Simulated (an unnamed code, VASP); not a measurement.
# LiBr in two plane-wave programs

Aim: how closely do two programs agree when they are given the same cell, functional and k mesh?

Program: the unnamed code. Level of theory: plane waves, with VASP 6.6.1 beside it; single point at PBEsol. Results are calculated unless marked as measured.

### 1. Set-up

It takes space group Fm-3m (No. 225, cubic). Conventional cell: a = 5.501 Å, b = 5.501 Å, c = 5.501 Å, α = 90.00°, β = 90.00°, γ = 90.00°. Br has 6 Li at 2.75 Å nearest. Li has 6 Br at 2.75 Å nearest. Farther neighbours and most contacts between anions are not listed.

Coordinates:

```cif
data_structure
_symmetry_space_group_name_H-M 'P 1'
_symmetry_Int_Tables_number 1
_cell_length_a 3.8900
_cell_length_b 3.8900
_cell_length_c 3.8900
_cell_angle_alpha 60.000
_cell_angle_beta 60.000
_cell_angle_gamma 60.000
_cell_volume 41.62
loop_
_atom_site_label
_atom_site_type_symbol
_atom_site_fract_x
_atom_site_fract_y
_atom_site_fract_z
_atom_site_occupancy
Br1 Br 0.50000 0.50000 0.50000 1
Li2 Li 0.00000 0.00000 0.00000 1
```

### 2. VASP: single point, PBEsol

A single point gives forces, pressure and levels at one fixed geometry, so differences don't come from the geometry; what else differs is listed under the comparison.

Lines of VASP's logs that name or quote its potential files are left out.

INCAR

```
SYSTEM = LiBr
PREC = Accurate
ENCUT = 650
EDIFF = 1E-05
NELM = 100
ISMEAR = 0
SIGMA = 0.05
LREAL = .FALSE.
ALGO = Normal
GGA = PS
NBANDS = 11
LORBIT = 11
LWAVE = .FALSE.
LCHARG = .FALSE.
KPAR = 4
```

POSCAR

```
LiBr
1.0
    0.0000000000      2.7506500000      2.7506500000
    2.7506500000      0.0000000000      2.7506500000
    2.7506500000      2.7506500000      0.0000000000
Br Li
1 1
Direct
    0.5000000000      0.5000000000      0.5000000000
    0.0000000000      0.0000000000      0.0000000000
```

KPOINTS

```
Automatic mesh
0
Gamma
6 6 6
0 0 0
```

The projector-augmented-wave data sets are Br and Li_sv (PBE family, release 64).

Command:

```sh
$ mpirun -np 4 vasp_std
```

Numbers of over 12 decimals in the logs are rounded to 6 here.

The log of the run:

```text
[banner, memory and clock lines left out]
running    4 mpi-ranks, on    1 nodes
 distrk:  each k-point on    1 cores,    4 groups
 distr:  one band on    1 cores,    1 groups

 POSCAR found type information on POSCAR BrLi
 POSCAR found :  2 types and       2 ions
|                                                                             |
|               ----> ADVICE to this user running VASP <----                  |
|                                                                             |
|     You enforced a specific xc type in the INCAR file but a different       |
|     [... a line on the potential file left out ...]
|     I HOPE YOU KNOW WHAT YOU ARE DOING!                                     |
|                                                                             |

 LDA part: xc-table for (Slater+PW92), standard interpolation
 POSCAR, INCAR and KPOINTS ok, starting setup
 FFT: planning ... GRIDC
 FFT: planning ... GRID_SOFT
 FFT: planning ... GRID
 WAVECAR not read
 entering main loop
       N       E                     dE             d eps       ncg     rms          rms(c)
DAV:   1     0.484828047332E+02    0.48483E+02   -0.43538E+03   352   0.950E+02
DAV:   2    -0.391153239952E+01   -0.52394E+02   -0.50703E+02   453   0.147E+02
DAV:   3    -0.686800565288E+01   -0.29565E+01   -0.29492E+01   426   0.391E+01
DAV:   4    -0.696214668968E+01   -0.94141E-01   -0.94082E-01   517   0.665E+00
DAV:   5    -0.696274871657E+01   -0.60203E-03   -0.60202E-03   455   0.568E-01    0.198E+00
DAV:   6    -0.692922684097E+01    0.33522E-01   -0.56155E-02   467   0.114E+00    0.117E+00
DAV:   7    -0.692700259827E+01    0.22242E-02   -0.31703E-02   524   0.960E-01    0.390E-01
DAV:   8    -0.692803712908E+01   -0.10345E-02   -0.24951E-03   410   0.349E-01    0.510E-02
DAV:   9    -0.692803439093E+01    0.27381E-05   -0.81478E-05   448   0.701E-02
   1 F= -.69280344E+01 E0= -.69280344E+01  d E =-.105562E-12
```

OUTCAR, selected parts (step 2):

```text
ion  position               nearest neighbor table
   1  0.500  0.500  0.500-
   2  0.000  0.000  0.000-

  LATTYP: Found a face centered cubic cell.
 ALAT       =     5.5013000000

 Subroutine GETGRP returns: Found 48 space group operations
 (whereof 48 operations were pure point group operations)

The static configuration has the point symmetry O_h .

 Found     16 irreducible k-points:

   k-points           NKPTS =     16   k-points in BZ     NKDIM =     16   number of bands    NBANDS=     11

   dimension x,y,z NGX =    32 NGY =   32 NGZ =   32
   dimension x,y,z NGXF=    64 NGYF=   64 NGZF=   64

   ENCUT  =  650.0 eV  47.77 Ry    6.91 a.u.   8.09  8.09  8.09*2*pi/ulx,y,z

   NELECT =      10.0000    total number of electrons

 k-points in reciprocal lattice and weights: Automatic mesh
   0.00000000  0.00000000  0.00000000       0.005
   0.16666667  0.00000000  0.00000000       0.037
   0.33333333  0.00000000  0.00000000       0.037
   0.50000000  0.00000000  0.00000000       0.019
   0.16666667  0.16666667  0.00000000       0.028
   0.33333333  0.16666667  0.00000000       0.111
   0.50000000  0.16666667  0.00000000       0.111
  -0.33333333  0.16666667  0.00000000       0.111
  -0.16666667  0.16666667  0.00000000       0.056
[...]
-0.33333333  0.33333333  0.16666667       0.111
  -0.33333333  0.50000000  0.16666667       0.056

 average (electrostatic) potential at core
       1 -63.4670       2 -62.7860

 E-fermi :   0.4690

 k-point     1 :       0.0000    0.0000    0.0000
  band No.  band energies     occupation
      1     -43.4460      2.00000
      2     -13.2236      2.00000
      3       0.2342      2.00000
      4       0.2342      2.00000
      5       0.2342      2.00000
      6       5.0035      0.00000
      7      10.6199      0.00000
      8      10.6199      0.00000
      9      10.6199      0.00000
     10      12.4009      0.00000
    ...

 k-point     2 :       0.1667    0.0000    0.0000
  band No.  band energies     occupation
      1     -43.4460      2.00000
      2     -13.1135      2.00000
      3      -0.7266      2.00000
      4       0.1613      2.00000
      5       0.1613      2.00000
      6       5.7943      0.00000
      7       9.6694      0.00000
      8      10.1094      0.00000
      9      10.1095      0.00000
     10      11.7193      0.00000
    ...

 k-point     3 :       0.3333    0.0000    0.0000
  band No.  band energies     occupation
      1     -43.4455      2.00000
      2     -12.8762      2.00000
      3      -2.1146      2.00000
      4       0.0281      2.00000
      5       0.0281      2.00000
      6       5.9362      0.00000
      7       8.7529      0.00000
      8       8.7530      0.00000
      9      10.6305      0.00000
     10      13.4450      0.00000
    ...

  Total       -0.3440861     -0.3440861     -0.3440861      0.0000000      0.0000000      0.0000000
  in kB      -13.2446892    -13.2446892    -13.2446892      0.0000000      0.0000000      0.0000000
  external PRESSURE =     -13.2446892 kB  Pullay stress =       0.0000000 kB

  energy-cutoff  :      650.00
  volume of cell :       41.62
      direct lattice vectors                 reciprocal lattice vectors
     0.000000000  2.750650000  2.750650000    -0.181775217  0.181775217  0.181775217
     2.750650000  0.000000000  2.750650000     0.181775217 -0.181775217  0.181775217
     2.750650000  2.750650000  0.000000000     0.181775217  0.181775217 -0.181775217

 POSITION                                       TOTAL-FORCE (eV/Angst)
 -----------------------------------------------------------------------------------
      2.75065      2.75065      2.75065        -0.000000     -0.000000     -0.000000
      0.00000      0.00000      0.00000         0.000000      0.000000      0.000000
 -----------------------------------------------------------------------------------
    total drift:                                0.000000     -0.000000      0.000000

  FREE ENERGIE OF THE ION-ELECTRON SYSTEM (eV)
  ---------------------------------------------------
  free  energy   TOTEN  =        -6.9280343909 eV

  energy  without entropy=       -6.9280343909  energy(sigma->0) =       -6.92803439

 total charge
# of ion       s       p       d       tot
------------------------------------------
    1        1.594   3.286   0.005   4.885
    2        2.005   0.034   0.000   2.040
--------------------------------------------------
tot          3.600   3.320   0.005   6.925

[... 3 further parts left out ...]
```

The run ends at a pressure of -1.32 GPa.

### 3. The unnamed code: single point, PBEsol

The unnamed code runs on its default PAW (the set named soft_2) files.

The same cell, functional, mesh and smearing now go to the unnamed code, which takes its cutoff from its data sets.

input.yaml

```yaml
crystal:
  lattice:
    - [0.0, 2.75065, 2.75065]
    - [2.75065, 0.0, 2.75065]
    - [2.75065, 2.75065, 0.0]
  atoms:
    - { symbol: Br, position: [0.5, 0.5, 0.5] }
    - { symbol: Li, position: [0.0, 0.0, 0.0] }
hamiltonian:
  xc: pbesol
  pseudopotentials: { kind: paw }
kpoints:
  mp_grid: { grid: [6, 6, 6] }
scf:
  occupations: { method: gaussian, width: 0.05 }
  n_extra_bands: 4
output:
  forces: true
  stress: true
  eigenvalues: true
```

Command:

```sh
$ dft run input.yaml --threads 2 --pin off --max-ram 4608MiB --backend cpu --events-out ev --progress --plain --runs-dir out
```

The log of the run:

```text
scf.n_extra_bands = 4 over 5 filled bands (N_el = 10.0): the run solves 9 bands
Engine: dft, x86_64-unknown-linux-gnu
Pseudopotentials: kind: paw
Pseudopotential: Br, paw, valence charge 7, recommended cutoff 420 eV (normal), Br.paw
Pseudopotential: Li, paw, valence charge 3, recommended cutoff 420 eV (normal), Li.paw
Functional definition: PBEsol
  exchange = pbesol_x
  correlation = pbesol_c
Crystal: 2 atoms, lattice volume = 41.623 Å³
Basis set: ecut = 420 eV, 869 PW (Γ), exchange–correlation on 54×54×54 points (8 copies of the dense FFT grid, shifted against one another)
Bands: 9, of which v1, the nominal top of the filled ones, is band 5 counted from 1 (4 counted from 0)
Symmetry: 48 space group operations
Space group: Fm-3m (ITA 225), of the structure as read, at distance tolerance 3.5e-5 Å
k-points: 16 of 216
Non-local potential: Br, projectors of the file, l = 0: 2, l = 1: 2, l = 2: 2
Non-local potential: Li, projectors of the file, l = 0: 3, l = 1: 2, l = 2: 1
PAW form: soft (Blöchl's): semilocal exchange-correlation on the pseudo side does not see the compensation charge
PAW frozen core: Br, regenerated for the run's functional, and the local potential with it (the file was generated under x = pbe(κ = 0.804, μ = 0.219515), c = pbe(β = 0.066725))
PAW one-centre angular grid: Br, 110 points (default); XC on 64 Gauss nodes
PAW one-centre angular grid: Li, 110 points (default); XC on 64 Gauss nodes
Initial density: superposition of atomic densities (neutral atoms: chi_scale 0, normalization atom), corrected by the library's trained network
Initial wavefunctions: pseudopotential atomic-orbital guess
Functional: x = pbesol(κ = 0.804, μ = 0.123457), c = pbesol(β = 0.046)
SCF iter   1: F=—  HF=-2942.579384 eV  |F-HF|=—  |Δ(HF+E_count)|=         —  Δρ=2.19e-3  dr2=2.73e-3  ethr=1.77e-3  ⟨swp⟩=7.1  Hψ=1057  notcnv=0
preconditioner: auto → none  [insulator: Δε(μ)=4.752 eV  Ē_g=12.821 eV  σ=0.050 eV  W_gap=1.00  n_scr=8 (ndim 8)  ℏωp=16.3 eV  f_vac=0.000  D(μ)=0.00/eV (n_scr^D=0)  ε∞_Penn≈2.6]
SCF iter   2: F=—  HF=-2942.578491 eV  |F-HF|=—  |Δ(HF+E_count)|=   8.93e-4  Δρ=8.51e-4  dr2=1.86e-4  ethr=2.73e-5  ⟨swp⟩=2.4  Hψ=349  notcnv=0
SCF iter   3: F=—  HF=-2942.578458 eV  |F-HF|=—  |Δ(HF+E_count)|=   3.36e-5  Δρ=2.31e-4  dr2=1.81e-5  ethr=1.86e-6  ⟨swp⟩=2.0  Hψ=160  notcnv=0
SCF iter   4: F=—  HF=-2942.578458 eV  |F-HF|=—  |Δ(HF+E_count)|=   6.87e-8  Δρ=3.61e-5  dr2=3.02e-7  ethr=1.81e-7  ⟨swp⟩=2.6  Hψ=220  notcnv=0
iter 5 did not close the SCF: its close was put off for the readings that it lacked (scf_convergence_deferred on its scf_iter line)
SCF iter   5: F=-2942.578458 eV  HF=-2942.578458 eV  |F-HF|=3.87e-10  |Δ(HF+E_count)|=   2.27e-7  Δρ=1.84e-6  dr2=1.44e-9  ethr=3.02e-9  ⟨swp⟩=2.8  Hψ=238  notcnv=0
SCF iter   6: F=-2942.578458 eV  HF=-2942.578458 eV  |F-HF|=7.28e-12  |Δ(HF+E_count)|=  2.50e-10  Δρ=2.47e-7  dr2=2.24e-11  ethr=1.44e-11  ⟨swp⟩=2.3  Hψ=525  notcnv=0
SCF 1 converged in 6 iterations: F = -2942.578458 eV  dr2 = 2.24e-11
  greatest PAW one-centre occupation: 0.999 electrons in one spin orbital (limit 2), on the Li atom at site 1 (counted from 0), in its partial waves of l = 0
SCF converged after 6 iterations
Free energy (F): -2942.578458 eV
Harris-Foulkes:  -2942.578458 eV  (|F-HF|=7.28e-12)
Internal energy: -2942.578458 eV  (E = F + TS)
E sigma→0 (E₀):  -2942.578458 eV
Fermi energy:    4.340345 eV
--- Per-component energies (eV) ---
  E_band       = -101.808688
  E_kinetic    = 155.375230
  E_local      = -311.923330  (includes V_loc(G=0)·N_el)
  E_nonlocal   = 37.421856
  E_hartree    = 79.535452
  E_xc         = -272.734988
  E_vxc        = -118.369535  (∫ρ·V_xc dr)
  E_paw        = -2222.419847  (= ΣΔE_a)
  E_vpaw       = -23.383769  (= ΣTr[D̂ρ^β])
  E_aug_tail   = 0.000003  (compensation charges beyond the density's cutoff)
  E_ewald      = -407.925104
  E_core_change = 0.092270  (= ΣΔE_core)
  E_smearing   = -0.000000  (= −TS)
  E_closure    = 0.000000  (closes the sum)
  Σ components = -2942.578458   (vs F -2942.578458, Δ=0.00e0)
--- Forces (eV/Å), atoms counted from 1 ---
  atom   1  Br     0.00000000    -0.00000000     0.00000000
  atom   2  Li    -0.00000000    -0.00000000    -0.00000000
  max |Σ_I F_I| component: 1.75e-30 eV/Å
--- Stress (GPa, compression-positive) ---
       -1.276723       0.000000      -0.000000
        0.000000      -1.276723      -0.000000
       -0.000000      -0.000000      -1.276723
  P = ⅓ Tr σ = -1.2767 GPa (-12.767 kbar)
--- Band table (eV; the first three rows and the last of 16) ---
  k-point 0: bands = ["-41.7459", "-11.5017", "1.9576", "1.9576", "1.9576", "6.7225", "12.3594", "12.3594", "12.3594"]
  k-point 1: bands = ["-41.7456", "-11.3917", "0.9971", "1.8849", "1.8849", "7.5172", "11.4024", "11.8446", "11.8446"]
  k-point 2: bands = ["-41.7450", "-11.1549", "-0.3899", "1.7519", "1.7519", "7.6659", "10.4864", "10.4864", "12.3540"]
  k-point 15: bands = ["-41.7444", "-10.8378", "-0.6182", "0.2431", "0.8009", "9.0284", "10.1242", "11.6688", "12.3678"]
```

Run time: 0.42 s. Hardware: 2 threads of AMD EPYC 7B13 (Zen 3), shared host; peak memory 0.33 GiB.

The run ends at a pressure of -1.28 GPa.

### 4. Side by side

Known differences besides the potentials themselves: the cutoff is 420 eV in the unnamed code and 650 eV in VASP; the unnamed code makes its cores anew for this functional, VASP keeps those of its PBE data sets; VASP leaves aspherical gradient terms in its spheres out (LASPH is not set), the unnamed code keeps them. Total energies have different zeros and are not compared.

Compared:

```
              quantity  unnamed  VASP  difference
        pressure (GPa)   -1.28  -1.32       +0.05
gap on the k mesh (eV)   4.765  4.769      -0.004
```

A gap on the mesh is an upper bound, since the band edges may lie between its points. The unnamed code's pressure holds a Pulay correction of 0.01 GPa; VASP's holds none.

### 5. What the set-up changes

Further runs change the set-up of one program: the unnamed code's method, potentials or start, or VASP's data sets, cutoff or form of LDA. The table gives the unnamed code less VASP for each quantity, since a change that brings one quantity closer may part another.

```csv
run,pressure (GPa),gap on the k mesh (eV)
as above,0.048,-0.0043
The unnamed code's all-electron LAPW method,0.034,-0.0061
```

The further unnamed-code run took 1.4 s on 2 threads of AMD EPYC 7B13 (Zen 3), shared host.

### 6. Results

| Quantity | Value |
| --- | --- |
| difference in gap on the k mesh (single point, PBEsol) | -0.0043 eV |

What this shows: The difference in gap on the k mesh is -0.0043 eV (single point, PBEsol), within the 0.08 eV picked in this series as the mark of a large difference. Single point, PBEsol, the unnamed code's all-electron LAPW method: the difference in pressure goes from 0.048 to 0.034 GPa; the difference in gap on the k mesh goes from -0.0043 to -0.0061 eV. Such differences can come from data sets, numerical settings and the points named under the comparisons, not from the functional's error against experiment.

[Lines on the potential files, build, host, timing and source positions are cut from VASP's logs without a mark.]

[Logs are printed without paths, hosts, clocks, repeated set-up lines and the standing remarks that a program may print on its own settings, such as how far it seeks lower states.]

[Hosts, paths, dates, database ids (printed as entryN), source tags and the programs' standing remarks are cut or masked in the printed files.]
